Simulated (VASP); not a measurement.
# SrMg: single point with LDA

Crystal: SrMg.

```
Sr Mg
1.0
     4.05167    0.00000    0.00000
    -2.02584    3.50885    0.00000
     0.00000    0.00000    5.58938
Sr Mg
1 1
Cartesian
  0.0000 0.0000 0.0000
  2.0258 1.1696 2.7947
```

The cell comes from a database or a generator and needn't be the stable form of this composition.

```yaml
Program: VASP 6.6.1
Task: single point
Functional: LDA
Potentials_or_basis: VASP PAW LDA potentials, release 64 (Sr_sv, Mg)
Cutoff: 520 eV
k_mesh: 7 × 7 × 5
Occupations: fermi-dirac, width 0.1 eV
Spin: no spin polarisation
Dipole_correction: no
Further_INCAR_settings: ALGO = Normal; EDIFF = 1e-06; NBANDS = 13
```

```
Pressure               : -1.6 GPa
Band gap on the k mesh : none (metal or under the smearing width)
```

Stress tensor (GPa, compression positive):
```
-1.49  0.00  0.00
 0.00 -1.49  0.00
 0.00  0.00 -1.77
```

Levels at points of the mesh, in eV from the Fermi level:
```csv
k point,band 4,band 5,band 6,band 7,band 8,band 9
"(0.00, 0.00, 0.00)",-18.04,-4.71,-0.50,0.46,2.51,2.51
```

Run time: 13 s on 1 thread of Intel(R) Xeon(R) Platinum 8559C (Emerald Rapids) (shared host), peak memory 0.16 GiB.
